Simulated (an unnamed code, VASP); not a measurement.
**Cross-check of V between VASP and the unnamed code**

One calculation is typed for both programs; each brings its own data sets. How far apart do they land? The two relaxations start from unlike cells of this crystal (the structure described is the unnamed code's start), so only their ends are compared. Other levels of theory on this material are compared in a session of their own.

Calculated with the unnamed code; plane waves, with VASP 6.6.1 beside it; r2SCAN with rVV10.

## 1. The starting structure

The structure is cubic, space group Im-3m (No. 229). The conventional cell has a = 3.026 Å, b = 3.026 Å, c = 3.026 Å, α = 90.00°, β = 90.00°, γ = 90.00°. Nearest to V lie 8 V at 2.62 Å.

## 2. The unnamed code: relaxation of cell and atoms, r2SCAN with rVV10

The unnamed code runs on its default PAW (the set named soft_2) files.

The relaxed volume is the usual yardstick between codes: in a stiff, nearly cubic crystal its relative difference is about their pressure difference at one cell divided by the bulk modulus.

Input file input.yaml:

```yaml
crystal:
  lattice:
    - [-1.512945, 1.512945, 1.512945]
    - [1.512945, -1.512945, 1.512945]
    - [1.512945, 1.512945, -1.512945]
  atoms:
    - { symbol: V, position: [0.0, 0.0, 0.0], spin: 2.0 }
magnetization:
  spin_polarized: true
kpoints:
  mp_grid: { grid: [15, 15, 15] }
scf:
  occupations: { method: fermi_dirac, width: 0.05 }
hamiltonian:
  xc: r2scan
  pseudopotentials: { kind: paw }
  dispersion: rvv10
relax:
  f_tol: 0.01
  max_steps: 60
  cell: { stress_tol: 0.02 }
output:
  forces: true
  stress: true
```

Command:

```bash
dft run input.yaml --threads 4 --pin off --max-ram 8192MiB --backend cpu --events-out ev --progress --plain --runs-dir out
```

Numbers of over 12 decimals in the logs are rounded to 6 here.

What it wrote:

```text
Engine: dft, x86_64-unknown-linux-gnu
Pseudopotentials: kind: paw
Pseudopotential: V, paw, valence charge 13, recommended cutoff 500 eV (meta_gga), V.paw
Functional definition: r2SCAN+rVV10
  parameter k0 = 0.174
  parameter k1 = 0.065
  parameter a1 = 4.9479
  exchange = r2scan_x(k0 = k0, k1 = k1, a1 = a1)
  correlation = r2scan_c + rvv10(11.95, 0.0093)
Crystal: 1 atoms, lattice volume = 13.853 Å³
Basis set: ecut = 500 eV, 369 PW (Γ), exchange–correlation on 96×96×96 points (64 copies of the dense FFT grid, shifted against one another)
Bands: 12, of which v1, the nominal top of the filled ones, is band 7 counted from 1 (6 counted from 0)
Symmetry: 48 space group operations
Space group: Im-3m (ITA 229), of the structure as read, at distance tolerance 2.4e-5 Å
Magnetic group: BNS 229.140 (UNI 1642), of the structure as read, at distance tolerance 2.4e-5 Å
k-points: 120 of 3375
Non-local potential: V, projectors of the file, l = 0: 3, l = 1: 2, l = 2: 3, l = 3: 1
PAW form: soft (Blöchl's): semilocal exchange-correlation on the pseudo side does not see the compensation charge
rVV10 density: all electrons in the spheres
PAW frozen core: V, regenerated for the run's functional (the file was generated under x = pbe(κ = 0.804, μ = 0.219515), c = pbe(β = 0.066725))
PAW one-centre angular grid: V, 590 points (default); XC on 160 Gauss nodes
Initial density: superposition of atomic densities (chi_scale 0.1, normalization cell)
Starting moments: Σ|m| = 2 μB on 1 of 1 site
Initial wavefunctions: pseudopotential atomic-orbital guess
Functional: x = r2scan, c = r2scan + rvv10(b = 11.95, C = 0.0093); τ floored in thin density (d = 2e-4 eV/Å³)
SCF iter   1: F=—  HF=-2916.261912 eV  |F-HF|=—  |Δ(HF+E_count)|=         —  Δρ=1.19e-1 (↑1.19e-1 ↓3.40e-2)  dr2=1.56e0  dr2_τ=2.40e-2  dr2_m=5.83e-1  M=1.158 μB ∫|m|=1.158 μB  β_m=0.71  ethr=3.10e-3  ⟨swp⟩=4.6  Hψ=13717  notcnv=0
Mixer restart at iter 1: flushing history
preconditioner: auto → none  [metal: Δε(μ)=0.003 eV  Ē_g=9.610 eV  σ=0.050 eV  W_gap=0.02  n_scr=0 (ndim 8)  ℏωp=22.3 eV  f_vac=0.000  D(μ)=1.26/eV (n_scr^D=12)]
SCF iter   2: F=—  HF=-2915.730631 eV  |F-HF|=—  |Δ(HF+E_count)|=   5.31e-1  Δρ=3.27e-2 (↑3.27e-2 ↓1.46e-2)  dr2=1.21e-1  dr2_τ=3.20e-3  dr2_m=5.02e-2  M=1.133 μB ∫|m|=1.135 μB  β_m=1.00  ethr=3.10e-3  ⟨swp⟩=2.6  Hψ=7380  notcnv=0  defer=179  κ⁻¹=1.0e0(r=1)
SCF iter   3: F=—  HF=-2916.465401 eV  |F-HF|=—  |Δ(HF+E_count)|=         —  Δρ=7.02e-2 (↑7.02e-2 ↓5.54e-2)  dr2=7.22e-2  dr2_τ=1.82e-2  dr2_m=4.90e-1  M=0.324 μB ∫|m|=0.359 μB  β_m=1.00  ethr=9.31e-4  ⟨swp⟩=2.7  Hψ=5457  notcnv=0  defer=179
Mixer restart at iter 3: flushing history
SCF iter   4: F=—  HF=-2916.361996 eV  |F-HF|=—  |Δ(HF+E_count)|=   1.03e-1  Δρ=4.46e-2 (↑4.46e-2 ↓2.10e-2)  dr2=4.95e-1  dr2_τ=4.20e-3  dr2_m=2.41e-2  M=0.498 μB ∫|m|=0.503 μB  β_m=0.56  ethr=3.85e-4  ⟨swp⟩=2.5  Hψ=6255  notcnv=0  defer=227
SCF iter   5: F=—  HF=-2916.286270 eV  |F-HF|=—  |Δ(HF+E_count)|=   7.57e-2  Δρ=1.32e-2 (↑1.32e-2 ↓6.19e-3)  dr2=4.37e-2  dr2_τ=9.66e-4  dr2_m=3.48e-3  M=0.496 μB ∫|m|=0.500 μB  β_m=1.00  ethr=3.85e-4  ⟨swp⟩=2.5  Hψ=6216  notcnv=0  defer=221  κ⁻¹=1.0e0(r=1)
SCF iter   6: F=—  HF=-2916.300051 eV  |F-HF|=—  |Δ(HF+E_count)|=   1.38e-2  Δρ=2.79e-3 (↑2.66e-3 ↓2.79e-3)  dr2=2.55e-3  dr2_τ=6.24e-5  dr2_m=2.79e-5  M=0.504 μB ∫|m|=0.507 μB  β_m=1.00  ethr=3.36e-4  ⟨swp⟩=2.2  Hψ=5160  notcnv=0  defer=234  κ⁻¹=8.8e-3(r=2)
SCF iter   7: F=—  HF=-2916.305942 eV  |F-HF|=—  |Δ(HF+E_count)|=   5.89e-3  Δρ=1.78e-3 (↑1.66e-3 ↓1.78e-3)  dr2=8.81e-4  dr2_τ=2.38e-5  dr2_m=2.14e-5  M=0.501 μB ∫|m|=0.504 μB  β_m=1.00  ethr=1.96e-5  ⟨swp⟩=1.4  Hψ=3275  notcnv=0  defer=234  κ⁻¹=6.1e-4(r=3)
SCF iter   8: F=—  HF=-2916.310334 eV  |F-HF|=—  |Δ(HF+E_count)|=   4.39e-3  Δρ=1.02e-3 (↑9.01e-4 ↓1.02e-3)  dr2=3.15e-5  dr2_τ=5.93e-6  dr2_m=1.05e-4  M=0.482 μB ∫|m|=0.484 μB  β_m=1.00  ethr=6.78e-6  ⟨swp⟩=2.1  Hψ=4586  notcnv=0  defer=236  κ⁻¹=4.0e-5(r=4)
[...]
the starting moments were not kept: the SCF closed with an absolute magnetisation of 1.8e-6 μB, where they sum to 2 μB in size (1 site). That is at most 0.1 of that sum. Measured as dr2_m measures the in/out step, that magnetisation stands 3.0e-12 eV from none, at or under the dr2_threshold of 5.1e-8 eV: it is no larger than a step whose dr2_m would equal this threshold.
SCF 4 converged in 13 iterations: F = -2916.334465 eV  dr2 = 5.06e-11
relax step   4: F+E_penalty+E_count = -2916.33446510 eV  Δ(F+E_penalty+E_count) = -7.518e-6 eV  max|allowed force component| = 0.000e0 eV/Å  Δτ_max = 0.0000 Å  P = -0.002 GPa  Ω = 13.151 Å³  energy of the carried Pulay correction = +2.328e-4 eV  (13 SCF iters, dr2 threshold 5.09e-8 eV, accepted)
rVV10 density: all electrons in the spheres
Initial wavefunctions: pseudopotential atomic-orbital guess (no wavefunctions were taken with the density)
[...]
preconditioner: auto → none  [metal: Δε(μ)=0.022 eV  Ē_g=9.163 eV  σ=0.050 eV  W_gap=0.11  n_scr=0 (ndim 8)  ℏωp=22.9 eV  f_vac=0.000  D(μ)=1.48/eV (n_scr^D=18)]
SCF iter   2: F=—  HF=-2916.334262 eV  |F-HF|=—  |Δ(HF+E_count)|=   2.29e-7  Δρ=4.02e-5 (↑4.02e-5 ↓4.02e-5)  dr2=1.60e-7  dr2_τ=7.35e-8  dr2_m=2.25e-13  M=0.000 μB ∫|m|=0.000 μB  β_m=0.56  ethr=4.29e-9  ⟨swp⟩=2.1  Hψ=3658  notcnv=0  κ⁻¹=1.0e0(r=1)
SCF iter   3: F=—  HF=-2916.334262 eV  |F-HF|=—  |Δ(HF+E_count)|=   3.45e-7  Δρ=2.31e-5 (↑2.31e-5 ↓2.31e-5)  dr2=2.16e-8  dr2_τ=2.44e-8  dr2_m=7.01e-14  M=0.000 μB ∫|m|=0.000 μB  β_m=0.59  ethr=1.23e-9  ⟨swp⟩=1.3  Hψ=2976  notcnv=0  κ⁻¹=7.8e-2(r=2)
SCF iter   4: F=—  HF=-2916.334263 eV  |F-HF|=—  |Δ(HF+E_count)|=   2.98e-7  Δρ=1.24e-5 (↑1.24e-5 ↓1.24e-5)  dr2=1.01e-8  dr2_τ=6.30e-9  dr2_m=2.24e-14  M=0.000 μB ∫|m|=0.000 μB  β_m=0.30  ethr=1.67e-10  ⟨swp⟩=2.0  Hψ=4234  notcnv=0  κ⁻¹=2.5e-3(r=3)
SCF iter   5: F=—  HF=-2916.334263 eV  |F-HF|=—  |Δ(HF+E_count)|=   2.82e-7  Δρ=3.74e-6 (↑3.73e-6 ↓3.74e-6)  dr2=4.48e-9  dr2_τ=1.52e-10  dr2_m=7.43e-16  M=-0.000 μB ∫|m|=0.000 μB  β_m=0.30  ethr=7.79e-11  ⟨swp⟩=2.0  Hψ=4496  notcnv=0  κ⁻¹=1.5e-4(r=4)
SCF iter   6: F=—  HF=-2916.334263 eV  |F-HF|=—  |Δ(HF+E_count)|=   8.82e-8  Δρ=1.68e-6 (↑1.68e-6 ↓1.68e-6)  dr2=5.22e-10  dr2_τ=9.13e-11  dr2_m=7.44e-16  M=-0.000 μB ∫|m|=0.000 μB  β_m=0.43  ethr=3.44e-11  ⟨swp⟩=2.0  Hψ=4440  notcnv=0  κ⁻¹=4.6e-5(r=5)
SCF iter   7: F=—  HF=-2916.334263 eV  |F-HF|=—  |Δ(HF+E_count)|=   2.45e-8  Δρ=3.18e-7 (↑3.17e-7 ↓3.18e-7)  dr2=2.66e-11  dr2_τ=1.08e-12  dr2_m=4.44e-16  M=-0.000 μB ∫|m|=0.000 μB  β_m=0.30  ethr=4.02e-12  ⟨swp⟩=2.0  Hψ=4508  notcnv=0  κ⁻¹=2.7e-6(r=6)
SCF iter   8: F=—  HF=-2916.334263 eV  |F-HF|=—  |Δ(HF+E_count)|=   1.68e-9  Δρ=2.20e-7 (↑2.19e-7 ↓2.20e-7)  dr2=1.12e-11  dr2_τ=9.71e-13  dr2_m=9.90e-17  M=0.000 μB ∫|m|=0.000 μB  β_m=0.69  ethr=1.00e-12  ⟨swp⟩=2.4  Hψ=4246  notcnv=0  κ⁻¹=7.6e-7(r=7)
SCF iter   9: F=—  HF=-2916.334263 eV  |F-HF|=—  |Δ(HF+E_count)|=  8.76e-10  Δρ=3.15e-8 (↑3.15e-8 ↓3.07e-8)  dr2=3.33e-13  dr2_τ=1.38e-14  dr2_m=1.20e-16  M=0.000 μB ∫|m|=0.000 μB  β_m=0.30  ethr=1.00e-12  ⟨swp⟩=2.0  Hψ=4496  notcnv=0  κ⁻¹=6.2e-9(r=8)
SCF iter  10: F=—  HF=-2916.334263 eV  |F-HF|=—  |Δ(HF+E_count)|=  7.91e-11  Δρ=4.07e-8 (↑4.07e-8 ↓4.02e-8)  dr2=7.93e-13  dr2_τ=4.43e-15  dr2_m=1.49e-17  M=-0.000 μB ∫|m|=0.000 μB  β_m=0.30  ethr=1.00e-12  ⟨swp⟩=1.0  Hψ=2880  notcnv=0  κ⁻¹=1.5e-8(r=8)
SCF iter  11: F=-2916.334263 eV  HF=-2916.334263 eV  |F-HF|=1.82e-12  |Δ(HF+E_count)|=  3.14e-11  Δρ=3.24e-8 (↑3.24e-8 ↓3.23e-8)  dr2=4.97e-13  dr2_τ=2.71e-15  dr2_m=2.32e-17  M=-0.000 μB ∫|m|=0.000 μB  ethr=1.00e-12  ⟨swp⟩=3.0  Hψ=9410  notcnv=0
the starting moments were not kept: the SCF closed with an absolute magnetisation of 1.5e-9 μB, where they sum to 2 μB in size (1 site). That is at most 0.1 of that sum. Measured as dr2_m measures the in/out step, that magnetisation stands 9.0e-19 eV from none, at or under the dr2_threshold of 1.6e-12 eV: it is no larger than a step whose dr2_m would equal this threshold.
SCF 5 converged in 11 iterations: F = -2916.334263 eV  dr2 = 4.97e-13
relax step   5: F+E_penalty+E_count = -2916.33426303 eV  Δ(F+E_penalty+E_count) = +2.021e-4 eV  max|allowed force component| = 0.000e0 eV/Å  Δτ_max = 0.0000 Å  P = -0.014 GPa  Ω = 13.151 Å³  stress off target by 1.40e-2 GPa  SCF on the basis re-selected at this cell (its energy is not comparable with the rows above)  (11 SCF iters)
basis re-selected at this cell: Δ(F+E_penalty+E_count) = +2.021e-4 eV, ΔP = -0.012 GPa vs the last step (what re-selecting the basis moved, of the pressure what is left beyond the Pulay correction that the steps carried, after the strain that the cell walked since its last selection, with what the two solves' SCF thresholds leave and, on support functions, any second-order correction that the steps lacked; it is no measure of the basis error at this ecutwfc). This SCF's stress stands 1.40e-2 GPa from its target on what of the cell is left free (relax.cell.stress_tol is 2.00e-2 GPa) and its largest allowed force component is 0.00e0 eV/Å (relax.f_tol is 1.00e-2 eV/Å): [rest of the remark cut]
SCF converged after 11 iterations
Stability not checked: this state was not tested for a lower state beside it, because the mixer in use, unlike msr1, does not test its closes by its own steps (another_mixer; see scf.mixing.algorithm and scf.lower_state_search)
Magnetization: -0.0000 μB (6.5000 up, 6.5000 down)
Absolute magnetization: 0.0000 μB (∫|ρ↑−ρ↓|, with the PAW one-centre terms)
Spin contamination: 0.0000 ħ² per cell (⟨S²⟩ above its minimum at these occupations)
Per-site moments (μB) at R_I (Å): [(-4.4375569434692444e-10, 1.062401)]
Free energy (F): -2916.334263 eV
Harris-Foulkes:  -2916.334263 eV  (|F-HF|=1.82e-12)
Internal energy: -2916.321938 eV  (E = F + TS)
E sigma→0 (E₀):  -2916.328100 eV
Entropy (-TS):   -0.012325 eV (-12.325 meV/atom)
Fermi energy:    16.924337 eV
--- Per-component energies (eV) ---
  E_band       = -153.759941
  E_kinetic    = 336.997742
  E_local      = -873.586917  (includes V_loc(G=0)·N_el)
  E_nonlocal   = -45.805749
  E_hartree    = 402.701946
  E_xc         = -126.190341
  E_vxc        = -184.582286  (∫ρ·V_xc dr)
  E_paw        = -1121.207095  (= ΣΔE_a)
  E_vpaw       = -204.567005  (= ΣTr[D̂ρ^β])
  E_aug_tail   = 0.000114  (compensation charges beyond the density's cutoff)
  E_vtau       = 12.380296  (kinetic-family band-sum trace: ∫τ·v_τ [+ j·A + Jᵃ·Aᵃ] dr)
  E_ewald      = -1488.965858
  E_core_change = -0.265781  (= ΣΔE_core)
  E_smearing   = -0.012325  (= −TS)
  E_closure    = 0.000000  (closes the sum)
  Σ components = -2916.334263   (vs F -2916.334263, Δ=0.00e0)
--- Forces (eV/Å), atoms counted from 1 ---
  atom   1  V     -0.00000000     0.00000000    -0.00000000
  max |Σ_I F_I| component: 1.23e-31 eV/Å
--- Stress (GPa, compression-positive) ---
       -0.014042      -0.000000       0.000000
        0.000000      -0.014042      -0.000000
        0.000000       0.000000      -0.014042
  P = ⅓ Tr σ = -0.0140 GPa (-0.140 kbar)
--- Relaxed structure (4 steps of the walk, 4 accepted, 1 SCFs on fresh bases) ---
  F+E_penalty+E_count = -2916.33426303 eV   max|allowed force component| = 0.000e0 eV/Å   (the final SCF, on the basis selected at the relaxed cell)
  cell:  # Å, volume = 13.1514 Å³
    - [-1.486975, 1.486975, 1.486975]
    - [1.486975, -1.486975, 1.486975]
    - [1.486975, 1.486975, -1.486975]
  atoms:
    - { symbol: V, position: [0.0, 0.0, 0.0] }
```

Elapsed: 24 s, on 4 threads of Intel Xeon at 2.70GHz, shared host; peak memory 0.47 GiB.

Reading the cycles: dr2 is the Hartree energy of the density residual (eV), the measure of convergence; HF is the Harris–Foulkes estimate of the energy, which meets the free energy F at convergence.

(Part 1 of 2 ends here.)

[Lines on the potential files, build, host, timing and source positions are cut from VASP's logs without a mark.]

[Logs are printed without paths, hosts, clocks, repeated set-up lines and the standing remarks that a program may print on its own settings, such as how far it seeks lower states.]

[Hosts, paths, dates, database ids (printed as entryN), source tags and the programs' standing remarks are cut or masked in the printed files.]

[VASP runs that did not converge can be left out without a line of their own.]
